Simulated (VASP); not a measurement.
A run of VASP 6.6.1:

INCAR

```
PREC     = Accurate       # precision mode
ENCUT    = 600            # plane-wave cutoff, eV
EDIFF    = 1E-6           # SCF threshold, eV
ISMEAR   = 0              # smearing method
SIGMA    = 0.1            # smearing width, eV
LREAL    = F              # projectors in reciprocal space
LASPH    = T              # aspherical terms in the spheres
NELM     = 100            # most SCF steps
ALGO     = Fast           # electronic algorithm
ISIF     = 3              # what is computed and relaxed
LWAVE    = F              # write WAVECAR
LCHARG   = F              # write CHGCAR
GGA      = PE             # functional
IBRION   = 2              # ionic algorithm
NSW      = 100            # ionic steps
EDIFFG   = -0.005         # ionic threshold
```

The input KPOINTS:

```
regular mesh
0
Gamma
  12 12 12
```

The input POSCAR:

```
YZn
1.0
    3.5600000000      0.0000000000      0.0000000000
    0.0000000000      3.5600000000      0.0000000000
    0.0000000000      0.0000000000      3.5600000000
Y Zn
1 1
Direct
    0.0000000000      0.0000000000      0.0000000000
    0.5000000000      0.5000000000      0.5000000000
```

Potentials or basis: VASP PAW PBE potentials, release 64 (Y_sv, Zn).

Launch:

```bash
$ cat potpaw_PBE.64/Y_sv/POTCAR potpaw_PBE.64/Zn/POTCAR > POTCAR
$ mpirun -np 1 vasp_std > vasp.out
```

Hardware: 1 thread of AMD EPYC 9R45 (Zen 5), on a shared host.

Problem. How long does it take, and how much memory?

Solution. Wall time 2.1 min on 1 thread of AMD EPYC 9R45 (Zen 5), with other jobs on the host, peak memory 0.21 GiB. Counts: scf iterations 47, k points 84, ion steps 3.
